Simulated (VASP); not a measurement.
# HgPt (P4/mmm) in VASP: a series of runs

Runs on HgPt. Level: r2SCAN. Tasks: single point.

Everything below comes from runs of VASP 6.6.1. Logs are shortened: lines on timing, memory, paths and dates and some standing lists are left out, and cuts for length are marked.

## (1) The cell of the first run

Symmetry: P4/mmm, No. 123, tetragonal system. The conventional cell has a = 2.882 Å, b = 2.882 Å, c = 3.882 Å, α = 90.00°, β = 90.00°, γ = 90.00°. Hg (site symmetry 4/mmm) has 8 Pt at 2.81 Å and 4 Hg at 2.88 Å within 3.7 Å. Pt (site symmetry 4/mmm) has 8 Hg at 2.81 Å and 4 Pt at 2.88 Å within 3.7 Å.

## (2) Single point, r2SCAN (strain -0.030 along x and y, +0.015 along z)

Contents of POSCAR:

```
HgPt
1.0
    2.8818700000      0.0000000000      0.0000000000
    0.0000000000      2.8818700000      0.0000000000
    0.0000000000      0.0000000000      3.8823750000
Hg Pt
1 1
Direct
    0.0000000000      0.0000000000      0.0000000000
    0.5000000000      0.5000000000      0.5000000000
```

Contents of INCAR.step1:

```
PREC = Accurate
ENCUT = 520
ISMEAR = 0
SIGMA = 0.15
LREAL = False
LASPH = True
NELM = 80
NBANDS = 18
GGA = PE
ALGO = Normal
EDIFF = 1E-4
LWAVE = True
LCHARG = False
```

Contents of INCAR.step2:

```
PREC = Accurate
ENCUT = 520
EDIFF = 1E-7
ISMEAR = 0
SIGMA = 0.15
LREAL = False
LASPH = True
NELM = 80
ALGO = Normal
ISIF = 2
LWAVE = False
LCHARG = False
METAGGA = R2SCAN
LMIXTAU = True
NBANDS = 18
ISTART = 1
```

Contents of KPOINTS:

```
Automatic mesh
0
Gamma
  16 16 12
```

Potentials or basis: VASP PAW PBE potentials, release 64 (Hg, Pt).

Launch:

```console
cat potpaw_PBE.64/Hg/POTCAR potpaw_PBE.64/Pt/POTCAR > POTCAR
cp INCAR.step1 INCAR
mpirun -np 1 vasp_std > vasp.out
cp INCAR.step2 INCAR
mpirun -np 1 vasp_std > vasp.out
```

OUTCAR:

```text
PREC = Accurate
   ENCUT = 520
   EDIFF = 1E-7
   ISMEAR = 0
   LREAL = False
   LASPH = True
   NELM = 80
   ISIF = 2
   METAGGA = R2SCAN
   ISTART = 1

 ion  position               nearest neighbor table
   1  0.000  0.000  0.000-   2 2.81   2 2.81   2 2.81   2 2.81   2 2.81   2 2.81   2 2.81   2 2.81

   2  0.500  0.500  0.500-   1 2.81   1 2.81   1 2.81   1 2.81   1 2.81   1 2.81   1 2.81   1 2.81

  LATTYP: Found a simple tetragonal cell.
 ALAT       =     2.8818700000
 C/A-ratio  =     1.3471721486

  Lattice vectors:

 A1 = (   2.8818700000,   0.0000000000,   0.0000000000)
 A2 = (   0.0000000000,   2.8818700000,   0.0000000000)
 A3 = (   0.0000000000,   0.0000000000,   3.8823750000)

Analysis of symmetry for initial positions (statically):
=====================================================================
 Subroutine PRICEL returns:
 Original cell was already a primitive cell.

 Routine SETGRP: Setting up the symmetry group for a
 simple tetragonal supercell.

 Subroutine GETGRP returns: Found 16 space group operations
 (whereof 16 operations were pure point group operations)
 out of a pool of 16 trial point group operations.

The static configuration has the point symmetry D_4h.

Analysis of symmetry for dynamics (positions and initial velocities):
=====================================================================
 Subroutine PRICEL returns:
 Original cell was already a primitive cell.

 Routine SETGRP: Setting up the symmetry group for a
 simple tetragonal supercell.

 Subroutine GETGRP returns: Found 16 space group operations
 (whereof 16 operations were pure point group operations)
 out of a pool of 16 trial point group operations.

The dynamic configuration has the point symmetry D_4h.

 Subroutine INISYM returns: Found 16 space group operations
 (whereof 16 operations are pure point group operations),
 and found     1 'primitive' translations

----------------------------------------------------------------------------------------

                                     Primitive cell

  volume of cell :      32.2438

  direct lattice vectors                    reciprocal lattice vectors
     2.881870000  0.000000000  0.000000000     0.346996915  0.000000000  0.000000000
     0.000000000  2.881870000  0.000000000     0.000000000  0.346996915  0.000000000
     0.000000000  0.000000000  3.882375000     0.000000000  0.000000000  0.257574294

  length of vectors
     2.881870000  2.881870000  3.882375000     0.346996915  0.346996915  0.257574294

[... 80 lines left out ...]
   EDIFF  = 0.1E-06   stopping-criterion for ELM
   LREAL  =      F    real-space projection
   EDIFFG = 0.1E-05   stopping-criterion for IOM
   NSW    =      0    number of steps for IOM
   IBRION =     -1    ionic relax: 0-MD 1-quasi-New 2-CG
   NFREE  =      0    steps in history (QN), initial steepest desc. (CG)
   ISIF   =      2    stress and relaxation
   ISYM   =      2    0-nonsym 1-usesym 2-fastsym
   POTIM  = 0.5000    time-step for ionic-motion
   TEBEG  =    0.0;   TEEND  =   0.0 temperature during run
   PSTRESS=    0.0 pullay stress
   NELECT =      22.0000    total number of electrons
   NUPDOWN=      -1.0000    fix difference up-down
   EMIN   =  10.00;   EMAX   =-10.00  energy-range for DOS
   EFERMI =   0.00;   METHOD = LEGACY
   ISMEAR =     0;   SIGMA  =   0.15  broadening in eV -4-tet -1-fermi 0-gaus
   EFERMI_NEDOS =   21; number of points for ismear=-14 and -15
   IALGO  =     38    algorithm
   IMIX   =      4    mixing-type and parameters
     AMIX     =   0.40;   BMIX     =  1.00
     AMIX_MAG =   1.60;   BMIX_MAG =  1.00
  volume/ion in A,a.u.               =      16.12       108.80
  Fermi-wavevector in a.u.,A,eV,Ry     =   1.441231  2.723532 28.261304  2.077147
  Thomas-Fermi vector in A             =   2.559887
   LORBIT       =      0    0 simple, 1 ext, 2 COOP (PROOUT), +10 PAW based schemes
   METAGGA = R2SCAN    functional components
   LHFCALC =     F    Hartree Fock is set to
   AEXX    =    0.0000 exact exchange contribution
   IVDW    =     0    specifies the selected vdW correction
   LEPSILON=     F    determine dielectric tensor
   LRPA    =     F    only Hartree local field effects (RPA)
 non-spin polarized calculation
 Gauss-broadening in eV      SIGMA  =   0.15
  energy-cutoff  :      520.00
  volume of cell :       32.24
 maximum number of plane-waves:       888
 NGX is ok and might be reduce to    24
   NGX = 11   NGY = 11   NGZ = 15

 number of electron      22.0000001 magnetization

 Free energy of the ion-electron system (eV)
  ---------------------------------------------------
  ext. energy  EPLUGINS =         0.00000000
  ---------------------------------------------------
  free energy    TOTEN  =      -100.62596479 eV

  energy without entropy =     -100.61956544  energy(sigma->0) =     -100.62276512

 E-fermi :   8.0286     XC(G=0): -14.0836

 val. band max:        8.0185768511   @ k =   0.3125   0.3125   0.4167
 cond. band min:       8.0369258204   @ k =   0.2500   0.2500   0.5000
 fundamental gap:      0.0183489693
 Fermi energy:         8.0286152420

 k-point     1 :       0.0000    0.0000    0.0000
  band No.  band energies     occupation
      1      -3.4709      2.00000
      2      -1.6832      2.00000
      3      -1.4041      2.00000
      4       0.3810      2.00000
      5       0.3810      2.00000
      6       1.1433      2.00000
[... 481 lines left out ...]
      5       0.3656      2.00000
      6       2.3275      2.00000
[... 10 lines left out ...]
     17      22.1439      0.00000
     18      23.0906      0.00000

 [... further k-points ...]

------------------------ aborting loop because EDIFF is reached ----------------------------------------

  FORCE on cell =-STRESS in cart. coord.  units (eV):
  Direction    XX          YY          ZZ          XY          YZ          ZX
  --------------------------------------------------------------------------------------
  -------------------------------------------------------------------------------------
  Total        4.2634923      4.2634923      3.9152716      0.0000000      0.0000000      0.0000000
  in kB      211.8506575    211.8506575    194.5477565      0.0000000      0.0000000      0.0000000
  external PRESSURE =     206.0830239 kB  Pullay stress =       0.0000000 kB

 VOLUME and BASIS-vectors are now :
 -----------------------------------------------------------------------------
  energy-cutoff  :      520.00
  volume of cell :       32.24
      direct lattice vectors                 reciprocal lattice vectors
     2.881870000  0.000000000  0.000000000     0.346996915  0.000000000  0.000000000
     0.000000000  2.881870000  0.000000000     0.000000000  0.346996915  0.000000000
     0.000000000  0.000000000  3.882375000     0.000000000  0.000000000  0.257574294

 POSITION                                       TOTAL-FORCE (eV/Angst)
 -----------------------------------------------------------------------------------
      0.00000      0.00000      0.00000         0.000000      0.000000      0.000000
      1.44094      1.44094      1.94119         0.000000      0.000000      0.000000
 -----------------------------------------------------------------------------------
    total drift:                                0.000000      0.000000     -0.000000

  FREE ENERGIE OF THE ION-ELECTRON SYSTEM (eV)
  ---------------------------------------------------
  free  energy   TOTEN  =      -100.6259647939 eV

  energy  without entropy=     -100.6195654389  energy(sigma->0) =     -100.62276512
```

OUTCAR.step1:

```text
PREC = Accurate
   ENCUT = 520
   ISMEAR = 0
   LREAL = False
   LASPH = True
[... 728 lines left out ...]
      0.00000      0.00000      0.00000         0.000000      0.000000      0.000000
      1.44094      1.44094      1.94119         0.000000      0.000000      0.000000
 -----------------------------------------------------------------------------------
    total drift:                                0.000000      0.000000     -0.000000

  FREE ENERGIE OF THE ION-ELECTRON SYSTEM (eV)
  ---------------------------------------------------
  free  energy   TOTEN  =        -5.8696046443 eV

  energy  without entropy=       -5.8630783822  energy(sigma->0) =       -5.86634151
```

It took 2.9 min on 1 thread of Intel Xeon 6975P-C (Granite Rapids), shared host; peak memory 0.31 GiB.

Results:

```yaml
Free_energy: -100.6260 eV
Pressure: 20.6 GPa
Band_gap_on_the_k_mesh: zero (bands 11 and 12 overlap by 4.42 eV)
```

Stress tensor (GPa, compression positive):
```
21.19  0.00  0.00
 0.00 21.19  0.00
 0.00  0.00 19.45
```

Levels at points of the mesh, in eV from the Fermi level:
| k point | band 9 | band 10 | band 11 | band 12 | band 13 | band 14 |
| --- | --- | --- | --- | --- | --- | --- |
| (0.00, 0.00, 0.00) | -1.29 | -1.29 | -0.94 | 1.01 | 6.84 | 9.58 |
| (0.50, 0.00, 0.00) | -3.48 | -2.65 | -1.86 | 1.20 | 8.94 | 10.19 |
| (0.50, 0.50, 0.00) | -1.57 | 0.01 | 0.01 | 0.22 | 4.79 | 6.42 |
| (0.00, 0.00, 0.50) | -2.98 | -2.38 | -2.38 | -1.09 | 14.91 | 14.91 |
| (0.50, 0.00, 0.50) | -1.82 | -1.31 | -1.30 | -1.20 | 2.93 | 3.70 |
| (0.50, 0.50, 0.50) | -2.05 | 0.23 | 2.36 | 6.21 | 6.41 | 6.41 |

Caveat: the cell differs from its parent crystal (strain -0.030 along x and y, +0.015 along z); the cell stands under pressure; the PAW data sets were made with another functional, which shifts forces and pressure a little; spin-orbit coupling is left out, which moves the levels of the heavy elements.

(Part 1 of 2 ends here.)

The gap in the log of VASP goes by the Fermi energy; the results here count the filled bands.